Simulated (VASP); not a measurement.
# Si (P6/mmm) in VASP: further runs, part 2 of 2

VASP 6.6.1. The steps go on from the part before.

### Step 3. Single point, PBEsol

This run uses another cell than the first one, of 12.60 Å³/atom, 1.021 times its volume.

INCAR

```
SYSTEM = Si
  PREC = Accurate
  ENCUT = 520
  EDIFF = 1E-6
  ISMEAR = 1
  SIGMA = 0.05
  LREAL = .FALSE.
  LASPH = .TRUE.
  NELM = 60
  ALGO = Normal
  ISIF = 2
  LWAVE = .FALSE.
  LCHARG = .FALSE.
  GGA = PS
  NBANDS = 8
```

KPOINTS

```
regular mesh
0
G
  10 10 10
  0 0 0
```

POSCAR

```
Si
1.0
    2.4928471647      0.0000000000      0.0000000000
   -1.2464235824      2.1588687797      0.0000000000
    0.0000000000      0.0000000000      2.3409285010
Si
1
Direct
    0.0000000000      0.0000000000      0.0000000000
```

Potentials or basis: VASP PAW PBE potentials, release 64 (Si).

Run with:

```bash
$ cat potpaw_PBE.64/Si/POTCAR > POTCAR
$ mpirun -np 1 vasp_std > vasp.out
```

OUTCAR:

```text
SYSTEM = Si
   PREC = Accurate
   ENCUT = 520
   EDIFF = 1E-6
   ISMEAR = 1
   LREAL = .FALSE.
   LASPH = .TRUE.
   NELM = 60
   ISIF = 2
   GGA = PS

 ion  position               nearest neighbor table
   1  0.000  0.000  0.000-

  LATTYP: Found a hexagonal cell.
 ALAT       =     2.4928471647
 C/A-ratio  =     0.9390581718

  Lattice vectors:

 A1 = (   2.4928471647,   0.0000000000,   0.0000000000)
 A2 = (  -1.2464235824,   2.1588687797,   0.0000000000)
 A3 = (   0.0000000000,   0.0000000000,   2.3409285010)

Analysis of symmetry for initial positions (statically):
=====================================================================
 Subroutine PRICEL returns:
 Original cell was already a primitive cell.

 Routine SETGRP: Setting up the symmetry group for a
 hexagonal supercell.

 Subroutine GETGRP returns: Found 24 space group operations
 (whereof 24 operations were pure point group operations)
 out of a pool of 24 trial point group operations.

The static configuration has the point symmetry D_6h.

Analysis of symmetry for dynamics (positions and initial velocities):
=====================================================================
 Subroutine PRICEL returns:
 Original cell was already a primitive cell.

 Routine SETGRP: Setting up the symmetry group for a
 hexagonal supercell.

 Subroutine GETGRP returns: Found 24 space group operations
 (whereof 24 operations were pure point group operations)
 out of a pool of 24 trial point group operations.

The dynamic configuration has the point symmetry D_6h.

 Subroutine INISYM returns: Found 24 space group operations
 (whereof 24 operations are pure point group operations),
 and found     1 'primitive' translations

----------------------------------------------------------------------------------------

                                     Primitive cell

  volume of cell :      12.5982

  direct lattice vectors                    reciprocal lattice vectors
     2.492847165  0.000000000  0.000000000     0.401147737  0.231602775  0.000000000
    -1.246423582  2.158868780  0.000000000     0.000000000  0.463205550  0.000000000
     0.000000000  0.000000000  2.340928501     0.000000000  0.000000000  0.427180924

  length of vectors
     2.492847165  2.492846998  2.340928501     0.463205519  0.463205550  0.427180924

  position of ions in fractional coordinates (direct lattice)
     0.000000000  0.000000000  0.000000000

  ion indices of the primitive-cell ions
   primitive index   ion index
                 1           1

----------------------------------------------------------------------------------------

 KPOINTS: regular mesh

Automatic generation of k-mesh.
 Grid dimensions read from file:
 generate k-points for:   10   10   10

 Generating k-lattice:

  Cartesian coordinates                     Fractional coordinates (reciprocal lattice)
     0.040114774  0.023160277  0.000000000     0.100000000  0.000000000  0.000000000
     0.000000000  0.046320555  0.000000000     0.000000000  0.100000000  0.000000000
     0.000000000  0.000000000  0.042718092     0.000000000  0.000000000  0.100000000

  Length of vectors
     0.046320552  0.046320555  0.042718092

  Shift w.r.t. Gamma in fractional coordinates (k-lattice)
     0.000000000  0.000000000  0.000000000

 Subroutine IBZKPT returns following result:
 ===========================================

 Found     84 irreducible k-points:

 Following reciprocal coordinates:
            Coordinates               Weight
  0.000000  0.000000  0.000000      1.000000
  0.100000  0.000000  0.000000      6.000000
  0.200000  0.000000  0.000000      6.000000
  0.300000  0.000000  0.000000      6.000000
  0.400000  0.000000  0.000000      6.000000
  0.500000  0.000000  0.000000      3.000000
[... 16 lines left out ...]
  0.300000  0.100000  0.100000     24.000000
  0.400000  0.100000  0.100000     24.000000
 [... further k-points ...]
   k-points           NKPTS =     84   k-points in BZ     NKDIM =     84   number of bands    NBANDS=      8
   number of dos      NEDOS =    301   number of ions     NIONS =      1
   total plane-waves  NPLWV =   7200
   dimension x,y,z NGX =    20 NGY =   20 NGZ =   18
   dimension x,y,z NGXF=    40 NGYF=   40 NGZF=   36
   ions per type =               1
   NGX,Y,Z   is equivalent  to a cutoff of  13.34, 13.34, 12.78 a.u.
   NGXF,Y,Z  is equivalent  to a cutoff of  26.68, 26.68, 25.57 a.u.
 SYSTEM =  Si
   PREC   = accura    normal or accurate (medium, high low for compatibility)
   ISTART =      0    job   : 0-new  1-cont  2-samecut
   ICHARG =      2    charge: 1-file 2-atom 10-const
   ISPIN  =      1    spin polarized calculation?
   LNONCOLLINEAR =      F non collinear calculations
   LSORBIT =      F    spin-orbit coupling
   LASPH  =      T    aspherical Exc in radial PAW
   ENCUT  =  520.0 eV  38.22 Ry    6.18 a.u.   4.64  4.64  4.35*2*pi/ulx,y,z
   NELM   =     60;   NELMIN=  2; NELMDL= -5     # of ELM steps
   EDIFF  = 0.1E-05   stopping-criterion for ELM
   LREAL  =      F    real-space projection
   EDIFFG = 0.1E-04   stopping-criterion for IOM
   NSW    =      0    number of steps for IOM
   IBRION =     -1    ionic relax: 0-MD 1-quasi-New 2-CG
   NFREE  =      0    steps in history (QN), initial steepest desc. (CG)
   ISIF   =      2    stress and relaxation
   ISYM   =      2    0-nonsym 1-usesym 2-fastsym
   POTIM  = 0.5000    time-step for ionic-motion
   TEBEG  =    0.0;   TEEND  =   0.0 temperature during run
   PSTRESS=    0.0 pullay stress
   NELECT =       4.0000    total number of electrons
   NUPDOWN=      -1.0000    fix difference up-down
   EMIN   =  10.00;   EMAX   =-10.00  energy-range for DOS
   EFERMI =   0.00;   METHOD = LEGACY
   ISMEAR =     1;   SIGMA  =   0.05  broadening in eV -4-tet -1-fermi 0-gaus
   EFERMI_NEDOS =   21; number of points for ismear=-14 and -15
   IALGO  =     38    algorithm
   IMIX   =      4    mixing-type and parameters
     AMIX     =   0.40;   BMIX     =  1.00
     AMIX_MAG =   1.60;   BMIX_MAG =  1.00
  volume/ion in A,a.u.               =      12.60        85.02
  Fermi-wavevector in a.u.,A,eV,Ry     =   1.116841  2.110524 16.971017  1.247335
  Thomas-Fermi vector in A             =   2.253459
   LORBIT       =      0    0 simple, 1 ext, 2 COOP (PROOUT), +10 PAW based schemes
   GGA     = PS    functional components
   LHFCALC =     F    Hartree Fock is set to
   AEXX    =    0.0000 exact exchange contribution
   IVDW    =     0    specifies the selected vdW correction
   LEPSILON=     F    determine dielectric tensor
   LRPA    =     F    only Hartree local field effects (RPA)
 non-spin polarized calculation
 Methfessel and Paxton  Order N= 1 SIGMA  =   0.05
  energy-cutoff  :      520.00
  volume of cell :       12.60
 maximum number of plane-waves:       354
 NGX is ok and might be reduce to    20
   NGX =  9   NGY =  9   NGZ =  9

 number of electron       4.0000000 magnetization

 Free energy of the ion-electron system (eV)
  ---------------------------------------------------
  ext. energy  EPLUGINS =         0.00000000
  ---------------------------------------------------
  free energy    TOTEN  =        -5.39159850 eV

  energy without entropy =       -5.39156204  energy(sigma->0) =       -5.39158635

 E-fermi :  11.7970     XC(G=0): -11.7530

 val. band max:       11.6273700496   @ k =   0.3000   0.2000   0.2000
 cond. band min:      11.8073091713   @ k =   0.2000   0.2000   0.0000
 fundamental gap:      0.1799391218
 Fermi energy:        11.7970236197

 k-point     1 :       0.0000    0.0000    0.0000
  band No.  band energies     occupation
      1      -3.8337      2.00000
      2      19.3961      0.00000
      3      20.9373      0.00000
      4      23.8127      0.00000
      5      23.8127      0.00000
      6      24.6031      0.00000
      7      24.6031      0.00000
      8      30.3000      0.00000
[... 243 lines left out ...]
 k-point    24 :       0.4000    0.1000    0.1000
  band No.  band energies     occupation
      1       2.8359      2.00000
      2       5.8095      2.00000
      3      14.3451      0.00000
      4      21.3950      0.00000
      5      24.4105      0.00000
      6      26.5220      0.00000
      7      32.7704      0.00000
      8      33.7453      0.00000

 [... further k-points ...]
[... 5 lines left out ...]
  --------------------------------------------------------------------------------------
  -------------------------------------------------------------------------------------
  Total        2.3760569      2.3760564      1.5870041     -0.0000000      0.0000000      0.0000000
  in kB      302.1741891    302.1741351    201.8266871     -0.0000000      0.0000000      0.0000000
  external PRESSURE =     268.7250038 kB  Pullay stress =       0.0000000 kB

 VOLUME and BASIS-vectors are now :
 -----------------------------------------------------------------------------
  energy-cutoff  :      520.00
  volume of cell :       12.60
      direct lattice vectors                 reciprocal lattice vectors
     2.492847165  0.000000000  0.000000000     0.401147737  0.231602775  0.000000000
    -1.246423582  2.158868780  0.000000000     0.000000000  0.463205550  0.000000000
     0.000000000  0.000000000  2.340928501     0.000000000  0.000000000  0.427180924

 POSITION                                       TOTAL-FORCE (eV/Angst)
 -----------------------------------------------------------------------------------
      0.00000      0.00000      0.00000         0.000000      0.000000      0.000000
 -----------------------------------------------------------------------------------
    total drift:                               -0.000000      0.000000      0.000000

  FREE ENERGIE OF THE ION-ELECTRON SYSTEM (eV)
  ---------------------------------------------------
  free  energy   TOTEN  =        -5.3915984995 eV

  energy  without entropy=       -5.3915620421  energy(sigma->0) =       -5.39158635
```

OSZICAR:

```text
N       E                     dE             d eps       ncg     rms          rms(c)
DAV:   1    -0.265263474271E+01   -0.26526E+01   -0.20747E+03  1512   0.398E+02
DAV:   2    -0.539634790974E+01   -0.27437E+01   -0.25611E+01  1960   0.311E+01
DAV:   3    -0.541472238265E+01   -0.18374E-01   -0.18375E-01  1560   0.258E+00
DAV:   4    -0.541474159743E+01   -0.19215E-04   -0.19215E-04  2144   0.844E-02
DAV:   5    -0.541474160013E+01   -0.26977E-08   -0.30991E-08  1568   0.684E-04    0.404E+00
DAV:   6    -0.540032309530E+01    0.14419E-01   -0.19881E-03  1664   0.211E-01    0.232E+00
DAV:   7    -0.539165834535E+01    0.86647E-02   -0.41031E-03  1520   0.316E-01    0.157E-01
DAV:   8    -0.539160154685E+01    0.56799E-04   -0.20120E-04  1640   0.776E-02    0.235E-02
DAV:   9    -0.539159881627E+01    0.27306E-05   -0.66249E-06  1856   0.168E-02    0.120E-02
DAV:  10    -0.539159849952E+01    0.31675E-06   -0.80927E-07   976   0.458E-03
   1 F= -.53915985E+01 E0= -.53915863E+01  d E =-.364574E-04
```

stdout:

```text
POSCAR found type information on POSCAR Si
 POSCAR found :  1 types and       1 ions
 scaLAPACK will be used
 -----------------------------------------------------------------------------
|                                                                             |
|                                                                             |
|     You enforced a specific xc type in the INCAR file but a different       |
|     I HOPE YOU KNOW WHAT YOU ARE DOING!                                     |
|                                                                             |
 -----------------------------------------------------------------------------

 LDA part: xc-table for (Slater+PW92), standard interpolation
 POSCAR, INCAR and KPOINTS ok, starting setup
 FFT: planning ... GRIDC
 FFT: planning ... GRID_SOFT
 FFT: planning ... GRID
 WAVECAR not read
 entering main loop
```

Run time: 2.8 s. Hardware: 1 thread of Intel Xeon 6975P-C (Granite Rapids), shared host; peak memory 0.12 GiB.

Results:

| Property | Result |
| --- | --- |
| Free energy | -5.3916 eV |
| Pressure | 26.9 GPa |
| Band gap on the k mesh | none (metal or under the smearing width) |

Caveat: so large a pressure means that the cell lies far from this level's equilibrium, or that cutoff or potentials fall short; the potentials were made for another functional, which shifts forces and pressure.

### Step 4. Single point, PBEsol

This run uses another cell than the first one, of 12.86 Å³/atom, 1.043 times its volume.

INCAR

```
PREC = Accurate
ENCUT = 520
EDIFF = 1E-7
ISMEAR = 1
SIGMA = 0.05
LREAL = F
LASPH = T
NELM = 60
ALGO = Normal
ISIF = 2
LWAVE = F
LCHARG = F
GGA = PS
NBANDS = 8
```

KPOINTS

```
Automatic mesh
0
Gamma
  10 10 10
```

POSCAR

```
Si
1.0
    2.5100397574      0.0000000000      0.0000000000
   -1.2550198787      2.1737580004      0.0000000000
    0.0000000000      0.0000000000      2.3570733456
Si
1
Direct
    0.0000000000      0.0000000000      0.0000000000
```

Run with:

```bash
$ cat potpaw_PBE.64/Si/POTCAR > POTCAR
$ mpirun -np 1 vasp_std > vasp.out
```

It took 3 s on 1 thread of Intel Xeon 6975P-C (Granite Rapids), shared host; peak memory 0.12 GiB.

The run converged. Its results:

```yaml
Free_energy: -5.4318 eV
Pressure: 22.3 GPa
Band_gap_on_the_k_mesh: none (metal or under the smearing width)
```

Stress tensor (GPa, compression positive):
```
25.56  0.00  0.00
 0.00 25.56  0.00
 0.00  0.00 15.78
```

Levels at points of the mesh, in eV from the Fermi level:
```
           k point  band 1  band 2  band 3  band 4  band 5  band 6
(0.00, 0.00, 0.00)  -15.46    7.55    8.95   11.73   11.73   12.69
(0.50, 0.00, 0.00)   -8.09   -7.80    5.68    6.53   14.73   15.94
(0.00, 0.00, 0.50)   -9.82   -8.27   15.80   15.80   16.14   16.14
(0.50, 0.00, 0.50)   -3.32   -2.43   -1.50    0.73   10.04   12.83
```

Caveat: so large a pressure means that the cell lies far from this level's equilibrium, or that cutoff or potentials fall short; the potentials were made for another functional, which shifts forces and pressure.

### Step 5. Single point, PBEsol

This run uses another cell than the first one, of 13.12 Å³/atom, 1.064 times its volume.

INCAR

```
ALGO = Normal
EDIFF = 1E-6
ENCUT = 520
GGA = PS
ISIF = 2
ISMEAR = 1
LASPH = T
LCHARG = F
LREAL = F
LWAVE = F
NBANDS = 8
NELM = 100
PREC = Accurate
SIGMA = 0.05
```

KPOINTS

```
k-points
0
Gamma
  10 10 10
```

POSCAR

```
Si
1.0
    2.5270000000      0.0000000000      0.0000000000
   -1.2635000000      2.1884460000      0.0000000000
    0.0000000000      0.0000000000      2.3730000000
Si
1
Direct
    0.0000000000      0.0000000000      0.0000000000
```

Run with:

```bash
$ cat potpaw_PBE.64/Si/POTCAR > POTCAR
$ mpirun -np 1 vasp_std > vasp.out
```

It took 2.6 s on 1 thread of Intel Xeon 6975P-C (Granite Rapids), shared host; peak memory 0.12 GiB.

The run converged. Its results:

```yaml
Free_energy: -5.4650 eV
Pressure: 18.2 GPa
Band_gap_on_the_k_mesh: none (metal or under the smearing width)
```

Stress tensor (GPa, compression positive):
```
21.43  0.00  0.00
 0.00 21.43  0.00
 0.00  0.00 11.79
```

Levels at points of the mesh, in eV from the Fermi level:
```
           k point  band 1  band 2  band 3  band 4  band 5  band 6
(0.00, 0.00, 0.00)  -15.27    7.53    8.79   11.48   11.48   12.60
(0.50, 0.00, 0.00)   -8.04   -7.66    5.57    6.50   14.42   15.81
(0.00, 0.00, 0.50)   -9.75   -8.12   15.66   15.66   15.76   15.76
(0.50, 0.00, 0.50)   -3.28   -2.41   -1.57    0.82    9.82   12.74
```

Caveat: so large a pressure means that the cell lies far from this level's equilibrium, or that cutoff or potentials fall short; the potentials were made for another functional, which shifts forces and pressure.

### Step 6. Summary

| cell | gap on the mesh (eV) | pressure (GPa) |
| --- | --- | --- |
| P6/mmm, 12.34 Å³/atom | none | 31.9 |
| P6/mmm, 12.6 Å³/atom | none | 26.9 |
| P6/mmm, 12.86 Å³/atom | none | 22.3 |
| P6/mmm, 13.12 Å³/atom | none | 18.2 |

Alike in all rows: task single point; level PBEsol; potentials or basis VASP PAW PBE potentials, release 64 (Si); no spin polarisation; k mesh 10 × 10 × 10; cutoff (eV) 520; smearing methfessel-paxton 0.05 eV.

Every run on the cell as given and a fine mesh finds a metal.

Caveats: so large a pressure means that the cell lies far from this level's equilibrium, or that cutoff or potentials fall short (some runs); the potentials were made for another functional, which shifts forces and pressure (some runs); the pressure on the cell as given is tens of GPa (some runs); the PAW data sets were made with another functional, which shifts forces and pressure a little (some runs).

Total energies depend on the potentials used, so only differences within one code and one set of settings carry meaning.
